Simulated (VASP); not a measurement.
# Sr2Mg (C2/m) in VASP: single point with r2SCAN

Aim: the single point of Sr2Mg with r2SCAN.

Program: VASP 6.6.1. These are calculated values, not measurements. Logs are shortened: lines on timing, memory, paths and dates and some standing lists are left out, and cuts for length are marked.

## Step 1: The cell of the first run

The structure is monoclinic, space group C2/m (No. 12). Conventional cell: a = 15.490 Å, b = 4.172 Å, c = 8.330 Å, α = 90.00°, β = 105.42°, γ = 90.00°. Within 4.8 Å of Sr (site symmetry m) lie 4 Mg at 3.64 Å and 9 Sr at 4.14 to 4.37 Å. Within 4.7 Å of Sr (site symmetry m) lie 4 Mg at 3.61 to 3.64 Å and 9 Sr at 4.14 to 4.37 Å. Within 4.7 Å of Mg (site symmetry m) lie 8 Sr at 3.61 to 3.64 Å and 4 Mg at 4.17 Å.

## Step 2: Single point, r2SCAN

The input, POSCAR:

```
Sr2Mg
1.0
    7.7449353805     -2.0861386000      0.0000000000
    7.7449353805      2.0861386000      0.0000000000
   -2.2148075392      0.0000000000      8.0298764121
Sr Mg
4 2
Direct
    0.1425454700      0.1425454700      0.0735910900
    0.8582925500      0.8582925500      0.4303121900
    0.1417074500      0.1417074500      0.5696878100
    0.8574545300      0.8574545300      0.9264089100
    0.4982270000      0.4982270000      0.2491214700
    0.5017730000      0.5017730000      0.7508785300
```

The input, INCAR.step1:

```
SYSTEM = Sr2Mg
ALGO = Normal
EDIFF = 1E-5
ENCUT = 660
GGA = PE
GGA_COMPAT = .False.
ISMEAR = 0
LASPH = .True.
LCHARG = .False.
LREAL = .False.
LWAVE = .True.
NBANDS = 31
NELM = 120
PREC = Accurate
SIGMA = 0.1
```

The input, INCAR.step2:

```
SYSTEM = Sr2Mg
ALGO = Normal
EDIFF = 1E-6
ENCUT = 660
GGA_COMPAT = .False.
ISIF = 2
ISMEAR = 0
ISTART = 1
LASPH = .True.
LCHARG = .True.
LELF = .True.
LMIXTAU = .True.
LREAL = .False.
LVHAR = .True.
LWAVE = .False.
METAGGA = R2SCAN
NBANDS = 31
NELM = 120
PREC = Accurate
SIGMA = 0.1
```

The input, KPOINTS:

```
k-points
0
Gamma
  4 4 2
  0 0 0
```

Potentials or basis: VASP PAW PBE potentials, release 64 (Sr_sv, Mg).

Run with:

```bash
> cat potpaw_PBE.64/Sr_sv/POTCAR potpaw_PBE.64/Mg/POTCAR > POTCAR
> cp INCAR.step1 INCAR
> mpirun -np 1 vasp_std > vasp.out
> cp INCAR.step2 INCAR
> mpirun -np 1 vasp_std > vasp.out
```

OUTCAR:

```text
SYSTEM = Sr2Mg
   EDIFF = 1E-6
   ENCUT = 660
   ISIF = 2
   ISMEAR = 0
   ISTART = 1
   LASPH = .True.
   LREAL = .False.
   METAGGA = R2SCAN
   NELM = 120
   PREC = Accurate

 ion  position               nearest neighbor table
   1  0.143  0.143  0.074-   6 3.64   6 3.64   5 3.64   5 3.64   3 4.14   3 4.19   4 4.26   2 4.37
                             2 4.37   4 4.37   4 4.37
   2  0.858  0.858  0.430-   5 3.61   5 3.61   6 3.64   6 3.64   4 4.14   4 4.19   3 4.23   3 4.36
                             3 4.36   1 4.37   1 4.37
   3  0.142  0.142  0.570-   6 3.61   6 3.61   5 3.64   5 3.64   1 4.14   1 4.19   2 4.23   2 4.36
                             2 4.36   4 4.37   4 4.37
   4  0.857  0.857  0.926-   5 3.64   5 3.64   6 3.64   6 3.64   2 4.14   2 4.19   1 4.26   3 4.37
                             3 4.37   1 4.37   1 4.37
   5  0.498  0.498  0.249-   2 3.61   2 3.61   4 3.64   4 3.64   1 3.64   1 3.64   3 3.64   3 3.64

   6  0.502  0.502  0.751-   3 3.61   3 3.61   1 3.64   1 3.64   4 3.64   4 3.64   2 3.64   2 3.64

  LATTYP: Found a base centered monoclinic cell.
 ALAT       =    15.4898707610
 B/A-ratio  =     0.2693551976
 C/A-ratio  =     0.5377529142
 COS(beta)  =    -0.2658920953

  Lattice vectors:

 A1 = (   7.7449353805,  -2.0861386000,   0.0000000000)
 A2 = (   7.7449353805,   2.0861386000,   0.0000000000)
 A3 = (  -2.2148075392,   0.0000000000,   8.0298764121)

Analysis of symmetry for initial positions (statically):
=====================================================================
 Subroutine PRICEL returns:
 Original cell was already a primitive cell.

 Routine SETGRP: Setting up the symmetry group for a
 base centered monoclinic supercell.

 Subroutine GETGRP returns: Found  4 space group operations
 (whereof  4 operations were pure point group operations)
 out of a pool of  4 trial point group operations.

The static configuration has the point symmetry C_2h.

Analysis of symmetry for dynamics (positions and initial velocities):
=====================================================================
 Subroutine PRICEL returns:
 Original cell was already a primitive cell.

 Routine SETGRP: Setting up the symmetry group for a
 base centered monoclinic supercell.

 Subroutine GETGRP returns: Found  4 space group operations
 (whereof  4 operations were pure point group operations)
 out of a pool of  4 trial point group operations.

The dynamic configuration has the point symmetry C_2h.

 Subroutine INISYM returns: Found  4 space group operations
 (whereof  4 operations are pure point group operations),
 and found     1 'primitive' translations

----------------------------------------------------------------------------------------

                                     Primitive cell

  volume of cell :     259.4776

  direct lattice vectors                    reciprocal lattice vectors
     7.744935381 -2.086138600  0.000000000     0.064558318 -0.239677268  0.017806532
     7.744935381  2.086138600  0.000000000     0.064558318  0.239677268  0.017806532
    -2.214807539  0.000000000  8.029876412     0.000000000  0.000000000  0.124534918

  length of vectors
     8.020972404  8.020972404  8.329723142     0.248857473  0.248857473  0.124534918

  position of ions in fractional coordinates (direct lattice)
     0.142545470  0.142545470  0.073591090
     0.858292550  0.858292550  0.430312190
     0.141707450  0.141707450  0.569687810
     0.857454530  0.857454530  0.926408910
     0.498227000  0.498227000  0.249121470
     0.501773000  0.501773000  0.750878530

  ion indices of the primitive-cell ions
   primitive index   ion index
                 1           1
                 2           2
                 3           3
                 4           4
                 5           5
                 6           6

----------------------------------------------------------------------------------------

 KPOINTS: k-points

Automatic generation of k-mesh.
 Grid dimensions read from file:
 generate k-points for:    4    4    2

 Generating k-lattice:

  Cartesian coordinates                     Fractional coordinates (reciprocal lattice)
     0.016139579 -0.059919317  0.004451633     0.250000000  0.000000000  0.000000000
     0.016139579  0.059919317  0.004451633     0.000000000  0.250000000  0.000000000
     0.000000000  0.000000000  0.062267459     0.000000000  0.000000000  0.500000000

  Length of vectors
     0.062214368  0.062214368  0.062267459

  Shift w.r.t. Gamma in fractional coordinates (k-lattice)
     0.000000000  0.000000000  0.000000000

 Subroutine IBZKPT returns following result:
 ===========================================

 Found     14 irreducible k-points:

 Following reciprocal coordinates:
            Coordinates               Weight
  0.000000  0.000000  0.000000      1.000000
  0.250000 -0.000000  0.000000      4.000000
  0.500000 -0.000000  0.000000      2.000000
  0.250000  0.250000  0.000000      2.000000
  0.500000  0.250000 -0.000000      4.000000
 -0.250000  0.250000  0.000000      2.000000
  0.500000  0.500000  0.000000      1.000000
  0.000000  0.000000  0.500000      1.000000
  0.250000 -0.000000  0.500000      4.000000
  0.500000 -0.000000  0.500000      2.000000
  0.250000  0.250000  0.500000      2.000000
  0.500000  0.250000  0.500000      4.000000
 -0.250000  0.250000  0.500000      2.000000
  0.500000  0.500000  0.500000      1.000000
   k-points           NKPTS =     14   k-points in BZ     NKDIM =     14   number of bands    NBANDS=     31
   number of dos      NEDOS =    301   number of ions     NIONS =      6
   total plane-waves  NPLWV = 343000
   dimension x,y,z NGX =    70 NGY =   70 NGZ =   70
   dimension x,y,z NGXF=   140 NGYF=  140 NGZF=  140
   ions per type =               4   2
   NGX,Y,Z   is equivalent  to a cutoff of  14.51, 14.51, 13.97 a.u.
   NGXF,Y,Z  is equivalent  to a cutoff of  29.02, 29.02, 27.94 a.u.
 SYSTEM =  Sr2Mg
   PREC   = accura    normal or accurate (medium, high low for compatibility)
   ISTART =      1    job   : 0-new  1-cont  2-samecut
   ICHARG =      0    charge: 1-file 2-atom 10-const
   ISPIN  =      1    spin polarized calculation?
   LNONCOLLINEAR =      F non collinear calculations
   LSORBIT =      F    spin-orbit coupling
   LASPH  =      T    aspherical Exc in radial PAW
   ENCUT  =  660.0 eV  48.51 Ry    6.96 a.u.  16.80 16.80 17.45*2*pi/ulx,y,z
   NELM   =    120;   NELMIN=  2; NELMDL=  0     # of ELM steps
   EDIFF  = 0.1E-05   stopping-criterion for ELM
   LREAL  =      F    real-space projection
   EDIFFG = 0.1E-04   stopping-criterion for IOM
   NSW    =      0    number of steps for IOM
   IBRION =     -1    ionic relax: 0-MD 1-quasi-New 2-CG
   NFREE  =      0    steps in history (QN), initial steepest desc. (CG)
   ISIF   =      2    stress and relaxation
   ISYM   =      2    0-nonsym 1-usesym 2-fastsym
   POTIM  = 0.5000    time-step for ionic-motion
   TEBEG  =    0.0;   TEEND  =   0.0 temperature during run
   PSTRESS=    0.0 pullay stress
   NELECT =      44.0000    total number of electrons
   NUPDOWN=      -1.0000    fix difference up-down
   EMIN   =  10.00;   EMAX   =-10.00  energy-range for DOS
   EFERMI =   0.00;   METHOD = LEGACY
   ISMEAR =     0;   SIGMA  =   0.10  broadening in eV -4-tet -1-fermi 0-gaus
   EFERMI_NEDOS =   21; number of points for ismear=-14 and -15
   IALGO  =     38    algorithm
   IMIX   =      4    mixing-type and parameters
     AMIX     =   0.40;   BMIX     =  1.00
     AMIX_MAG =   1.60;   BMIX_MAG =  1.00
  volume/ion in A,a.u.               =      43.25       291.84
  Fermi-wavevector in a.u.,A,eV,Ry     =   0.906134  1.712345 11.171457  0.821079
  Thomas-Fermi vector in A             =   2.029785
   LORBIT       =      0    0 simple, 1 ext, 2 COOP (PROOUT), +10 PAW based schemes
   METAGGA = R2SCAN    functional components
   LHFCALC =     F    Hartree Fock is set to
   AEXX    =    0.0000 exact exchange contribution
   IVDW    =     0    specifies the selected vdW correction
   LEPSILON=     F    determine dielectric tensor
   LRPA    =     F    only Hartree local field effects (RPA)
 non-spin polarized calculation
 Gauss-broadening in eV      SIGMA  =   0.10
  energy-cutoff  :      660.00
  volume of cell :      259.48
 maximum number of plane-waves:     10044
 NGX is ok and might be reduce to    70
   NGX = 33   NGY = 33   NGZ = 35

 number of electron      44.0000000 magnetization

 Free energy of the ion-electron system (eV)
  ---------------------------------------------------
  ext. energy  EPLUGINS =         0.00000000
  ---------------------------------------------------
  free energy    TOTEN  =       -68.79512680 eV

  energy without entropy =      -68.75015950  energy(sigma->0) =      -68.77264315

 E-fermi :   1.7559     XC(G=0):  -8.0908

 val. band max:        1.7510636658   @ k =   0.5000  -0.0000   0.5000
 cond. band min:       1.7587175634   @ k =  -0.2500   0.2500   0.5000
 fundamental gap:      0.0076538975
 Fermi energy:         1.7558883426

 k-point     1 :       0.0000    0.0000    0.0000
  band No.  band energies     occupation
      1     -35.9922      2.00000
      2     -35.9843      2.00000
      3     -35.9732      2.00000
      4     -35.9680      2.00000
      5     -17.4500      2.00000
      6     -17.4429      2.00000
[... 23 lines left out ...]
     30       4.4565      0.00000
     31       4.5354      0.00000

 k-point     2 :       0.2500   -0.0000    0.0000
  band No.  band energies     occupation
      1     -35.9877      2.00000
      2     -35.9819      2.00000
      3     -35.9694      2.00000
      4     -35.9653      2.00000
      5     -17.4349      2.00000
      6     -17.4291      2.00000
[... 23 lines left out ...]
     30       4.0732      0.00000
     31       4.2886      0.00000

 k-point     3 :       0.5000   -0.0000    0.0000
  band No.  band energies     occupation
      1     -35.9826      2.00000
      2     -35.9800      2.00000
      3     -35.9654      2.00000
      4     -35.9627      2.00000
      5     -17.4438      2.00000
      6     -17.4433      2.00000
[... 363 lines left out ...]
     30       3.9104      0.00000
     31       4.0681      0.00000

 k-point    14 :       0.5000    0.5000    0.5000
  band No.  band energies     occupation
      1     -35.9880      2.00000
      2     -35.9871      2.00000
      3     -35.9717      2.00000
      4     -35.9709      2.00000
      5     -17.4066      2.00000
      6     -17.4008      2.00000
[... 23 lines left out ...]
     30       3.9934      0.00000
     31       4.6043      0.00000

------------------------ aborting loop because EDIFF is reached ----------------------------------------

  FORCE on cell =-STRESS in cart. coord.  units (eV):
  Direction    XX          YY          ZZ          XY          YZ          ZX
  --------------------------------------------------------------------------------------
  -------------------------------------------------------------------------------------
  Total        0.7086467     -0.0039509     -0.0158128      0.0000000      0.0000000      0.0926213
  in kB        4.3756294     -0.0243956     -0.0976380      0.0000000      0.0000000      0.5719019
  external PRESSURE =       1.4178652 kB  Pullay stress =       0.0000000 kB

 VOLUME and BASIS-vectors are now :
 -----------------------------------------------------------------------------
  energy-cutoff  :      660.00
  volume of cell :      259.48
      direct lattice vectors                 reciprocal lattice vectors
     7.744935381 -2.086138600  0.000000000     0.064558318 -0.239677268  0.017806532
     7.744935381  2.086138600  0.000000000     0.064558318  0.239677268  0.017806532
    -2.214807539  0.000000000  8.029876412     0.000000000  0.000000000  0.124534918

 POSITION                                       TOTAL-FORCE (eV/Angst)
 -----------------------------------------------------------------------------------
      2.04502      0.00000      0.59093         0.147756      0.000000      0.009327
     12.34178      0.00000      3.45535        -0.142759      0.000000     -0.045728
      0.93328      0.00000      4.57452         0.142759      0.000000      0.045728
     11.23004      0.00000      7.43895        -0.147756      0.000000     -0.009327
      7.16572      0.00000      2.00041         0.017728      0.000000     -0.005230
      6.10935      0.00000      6.02946        -0.017728      0.000000      0.005230
 -----------------------------------------------------------------------------------
    total drift:                                0.000000     -0.000000     -0.000000

  FREE ENERGIE OF THE ION-ELECTRON SYSTEM (eV)
  ---------------------------------------------------
  free  energy   TOTEN  =       -68.7951268042 eV

  energy  without entropy=      -68.7501595004  energy(sigma->0) =      -68.77264315
```

Run time: 59 min. Hardware: 1 thread of AMD EPYC 7R13, shared host; peak memory 0.83 GiB.

Results:

```
Free energy            : -68.7951 eV
Pressure               : 0.1 GPa
Largest force          : 0.150 eV/Å
Band gap on the k mesh : zero (bands 22 and 23 overlap by 0.59 eV)
```

Forces in eV/Å, atoms in the order of the input:
```
Sr   0.148  0.000  0.009
Sr  -0.143  0.000 -0.046
Sr   0.143  0.000  0.046
Sr  -0.148  0.000 -0.009
Mg   0.018  0.000 -0.005
Mg  -0.018  0.000  0.005
```

Stress tensor (GPa, compression positive):
```
 0.44  0.00  0.06
 0.00  0.00  0.00
 0.06  0.00 -0.01
```

Levels at points of the mesh, in eV from the Fermi level:
```csv
k point,band 18,band 19,band 20,band 21,band 22,band 23,band 24,band 25,band 26,band 27
"(0.00, 0.00, 0.00)",-2.75,-1.99,-1.65,-1.18,-0.53,-0.09,1.07,1.30,1.47,1.48
"(0.50, 0.00, 0.00)",-1.99,-1.61,-0.62,-0.59,-0.54,-0.37,-0.11,1.01,1.07,1.08
"(0.50, 0.50, 0.00)",-3.06,-2.75,-1.99,-0.54,-0.11,0.38,0.88,1.10,1.47,1.59
"(0.00, 0.00, 0.50)",-4.11,-1.49,-1.48,-0.49,-0.47,0.18,0.20,1.11,1.11,2.10
"(0.50, 0.00, 0.50)",-2.36,-1.41,-1.41,-0.35,-0.34,0.00,0.01,0.88,0.88,1.23
"(0.50, 0.50, 0.50)",-3.91,-2.25,-2.24,-0.03,-0.03,0.56,0.59,1.42,1.42,1.64
```

Caveat: the k points lie up to 0.39 Å⁻¹ apart, too coarse for converged energies and pressures of a metal; the PAW data sets were made with another functional, which shifts forces and pressure a little.
